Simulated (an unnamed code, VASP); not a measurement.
# Al7Te10 (R32): VASP beside the unnamed code, part 2 of 2

Aim: how closely do two programs agree when they are given the same cell, functional and k mesh? Of the first pair: The structure shown is the start of the unnamed-code relaxation below; VASP solves that cell, so the two are compared at the walk's first step.

VASP 6.6.1 and the unnamed code.

So far. Step 3 (VASP: single point, PBEsol, start cell, pair 1): The run ends at a pressure of -0.58 GPa, with forces up to 0.17 eV/Å.

## Step 4: Differences

Known differences besides the potentials themselves: the data sets hold 362 valence electrons in the unnamed code (on its PAW soft_1 files) and 162 in VASP; the cutoff is 420 eV in the unnamed code and 400 eV in VASP (PREC = Accurate, projectors in real space); the unnamed code makes its cores anew for this functional, VASP keeps those of its PBE data sets. Total energies have different zeros and are not compared.

Forces on 9 of the 34 atoms, those with the largest forces and the largest differences (eV/Å; atoms numbered as in POSCAR):

```tsv
atom	unnamed code x, y, z	VASP x, y, z
Te15	0.074, -0.100, 0.046	0.093, -0.132, 0.060
Te16	0.049, 0.114, 0.046	0.068, 0.147, 0.060
Te17	-0.123, -0.014, 0.046	-0.161, -0.015, 0.060
Te18	0.074, 0.100, -0.046	0.093, 0.132, -0.060
Te19	-0.123, 0.014, -0.046	-0.161, 0.015, -0.060
Te20	0.049, -0.114, -0.046	0.068, -0.147, -0.060
Te30	-0.034, -0.060, 0.000	-0.063, -0.110, 0.000
Te31	-0.034, 0.060, 0.000	-0.063, 0.110, 0.000
Te32	0.069, 0.000, 0.000	0.126, 0.000, 0.000
```

The forces differ by 17 meV/Å r.m.s., which is 27.9 % of the r.m.s. force of 0.059 eV/Å (both taken over all components).

## Step 5: unnamed code: relaxation, PBEsol

This run makes the geometry at which the two programs are then compared. The cell compared in this pair holds 1070.39 Å³, against 1130.70 Å³ for the pair before.

The structure compared here is the end of the unnamed-code relaxation.

This is the run of step 2 again, met here at its other cell.

## Step 6: VASP: single point, PBEsol, relaxed cell, pair 2

The same cell, functional, mesh and smearing now go to VASP, with its own data sets.

INCAR reads:

```
SYSTEM = Al7Te10
PREC = Accurate
ENCUT = 500
EDIFF = 1E-06
NELM = 120
ISMEAR = -1
SIGMA = 0.01
LREAL = Auto
ALGO = Normal
GGA = PS
NBANDS = 104
LORBIT = 11
LWAVE = .FALSE.
LCHARG = .FALSE.
ISIF = 2
LASPH = .TRUE.
GGA_COMPAT = .FALSE.
EFERMI = MIDGAP
KPAR = 4
```

POSCAR reads:

```
Al7Te10
1.0
    7.2010551779      4.1575311618      5.9588124598
   -7.2010551779      4.1575311618      5.9588124598
    0.0000000000     -8.3150622744      5.9588124941
Al Te
14 20
Direct
    0.8862492847      0.8486127794      0.5769939835
    0.8486127794      0.5769939835      0.8862492847
    0.5769939835      0.8862492847      0.8486127794
    0.4230060165      0.1513872206      0.1137507153
    0.1513872206      0.1137507153      0.4230060165
    0.1137507153      0.4230060165      0.1513872206
    0.1654500263      0.7452558749      0.3417514062
    0.7452558749      0.3417514062      0.1654500263
    0.3417514062      0.1654500263      0.7452558749
    0.6582485938      0.2547441251      0.8345499737
    0.2547441251      0.8345499737      0.6582485938
    0.8345499737      0.6582485938      0.2547441251
    0.5720556223      0.5720556223      0.5720556223
    0.4279443777      0.4279443777      0.4279443777
    0.9256673999      0.4253367532      0.3324844278
    0.3324844278      0.9256673999      0.4253367532
    0.4253367532      0.3324844278      0.9256673999
    0.5746632468      0.0743326001      0.6675155722
    0.6675155722      0.5746632468      0.0743326001
    0.0743326001      0.6675155722      0.5746632468
    0.6844963891      0.7664901996      0.4374562141
    0.7664901996      0.4374562141      0.6844963891
    0.4374562141      0.6844963891      0.7664901996
    0.5625437859      0.2335098004      0.3155036109
    0.2335098004      0.3155036109      0.5625437859
    0.3155036109      0.5625437859      0.2335098004
    0.0873005052      0.5000000000      0.9126994948
    0.5000000000      0.9126994948      0.0873005052
    0.9126994948      0.0873005052      0.5000000000
    0.1727913935      0.0000000000      0.8272086065
    0.0000000000      0.8272086065      0.1727913935
    0.8272086065      0.1727913935      0.0000000000
    0.8326647079      0.8326647079      0.8326647079
    0.1673352921      0.1673352921      0.1673352921
```

KPOINTS reads:

```
Automatic mesh
0
Gamma
3 3 3
0 0 0
```

The projector-augmented-wave data sets are Al and Te (PBE family, release 64).

On the command line:

```
$ mpirun -np 4 vasp_std
```

Numbers of over 12 decimals in the logs are rounded to 6 here.

The program printed:

```text
[banner, memory and clock lines left out]
running    4 mpi-ranks, on    1 nodes
[...]
[... a notice as in an earlier step ...]

 LDA part: xc-table for (Slater+PW92), standard interpolation
 POSCAR, INCAR and KPOINTS ok, starting setup
[...]
entering main loop
       N       E                     dE             d eps       ncg     rms          rms(c)
DAV:   1     0.669686195888E+03    0.66969E+03   -0.55758E+04  1248   0.120E+03
DAV:   2    -0.681980748704E+02   -0.73788E+03   -0.70646E+03  1512   0.176E+02
DAV:   3    -0.139869624851E+03   -0.71672E+02   -0.70907E+02  1480   0.556E+01
DAV:   4    -0.142424192091E+03   -0.25546E+01   -0.25404E+01  1608   0.118E+01
[...]
DAV:  16    -0.140534076790E+03    0.53527E-06   -0.27515E-05  1384   0.116E-02    0.176E-02
DAV:  17    -0.140534077079E+03   -0.28907E-06   -0.11051E-05  1344   0.805E-03    0.208E-02
DAV:  18    -0.140534076900E+03    0.17934E-06   -0.15839E-06   816   0.251E-03
   1 F= -.14053408E+03 E0= -.14053408E+03  d E =0.000000E+00
```

Parts of OUTCAR (step 6):

```text
  Total        1.0132580      1.0132580      0.9122567      0.0000000     -0.0000000      0.0000000
  in kB        1.5166593      1.5166593      1.3654791      0.0000000     -0.0000000      0.0000000
  external PRESSURE =       1.4662659 kB  Pullay stress =       0.0000000 kB

 POSITION                                       TOTAL-FORCE (eV/Angst)
 -----------------------------------------------------------------------------------
      0.27102      2.41500     13.77592         0.003221     -0.003254     -0.000797
      1.95594     -1.44221     13.77592        -0.004429     -0.001163     -0.000797
     -2.22696     -0.97279     13.77592         0.001208      0.004417     -0.000797
      1.95594      1.44221      4.10052        -0.004429      0.001163      0.000797
      0.27102     -2.41500      4.10052         0.003221      0.003254      0.000797
     -2.22696      0.97279      4.10052         0.001208     -0.004417      0.000797
     -4.17521      0.94460      7.46316         0.008020     -0.005449      0.004873
      2.90566      3.14354      7.46316        -0.008729     -0.004221      0.004873
      1.26956     -4.08814      7.46316         0.000709      0.009670      0.004873
      2.90566     -3.14354     10.41328        -0.008729      0.004221     -0.004873
     -4.17521     -0.94460     10.41328         0.008020      0.005449     -0.004873
      1.26956      4.08814     10.41328         0.000709     -0.009670     -0.004873
      0.00000      0.00000     10.22632         0.000000     -0.000000     -0.009640
      0.00000      0.00000      7.65012         0.000000      0.000000      0.009640
[...]
-----------------------------------------------------------------------------------
    total drift:                                0.000000     -0.000000      0.000000

  FREE ENERGIE OF THE ION-ELECTRON SYSTEM (eV)
  ---------------------------------------------------
  free  energy   TOTEN  =      -140.5340768996 eV

  energy  without entropy=     -140.5340768996  energy(sigma->0) =     -140.53407690

[... 1 part as in an earlier step ...]

[... 2 further parts left out ...]
[key lines of the parts left out:]
E-fermi :   5.0726
```

The run ends at a pressure of 0.15 GPa, with forces up to 0.045 eV/Å.

## Step 7: Side by side

What differs besides the data sets and the points named for the pairs above, as far as they apply: the data sets hold 362 valence electrons in the unnamed code (on its PAW soft_1 files) and 162 in VASP; the cutoff is 420 eV in the unnamed code and 500 eV in VASP (PREC = Accurate, projectors in real space); the unnamed code's pressure holds a Pulay correction, VASP's none. Total energies have different zeros and are not compared.

Compared:

```tsv
quantity	unnamed code	VASP	difference
pressure (GPa)	-0.01	0.15	-0.16
gap on the k mesh (eV)	1.436	1.431	+0.006
```

The largest component of a force difference here is 49 meV/Å. A gap on the mesh is an upper bound, since the band edges may lie between its points.

## Step 8: Outcome

| Property | Result |
| --- | --- |
| r.m.s. force difference (single point, PBEsol, start cell, pair 1) | 17 meV/Å |
| r.m.s. force difference (single point, PBEsol, relaxed cell, pair 2) | 17 meV/Å |

What this shows: The r.m.s. force difference is 17 meV/Å (single point, PBEsol, relaxed cell, pair 2), beyond the 12 meV/Å picked in this series as the mark of a large difference. The data sets hold unlike numbers of valence electrons (362 in the unnamed code and 162 in VASP), so part of the differences may come from the potentials. What causes the difference of the single point, PBEsol, start cell, pair 1 pair stays open here. What causes the difference of the single point, PBEsol, relaxed cell, pair 2 pair stays open here. How closely two codes agree says nothing of how well the functional describes the real material.

[Lines on the potential files, build, host, timing and source positions are cut from VASP's logs without a mark.]

[Logs are printed without paths, hosts, clocks, repeated set-up lines and the standing remarks that a program may print on its own settings, such as how far it seeks lower states.]

[Hosts, paths, dates, database ids (printed as entryN), source tags and the programs' standing remarks are cut or masked in the printed files.]

[VASP runs that did not converge can be left out without a line of their own.]
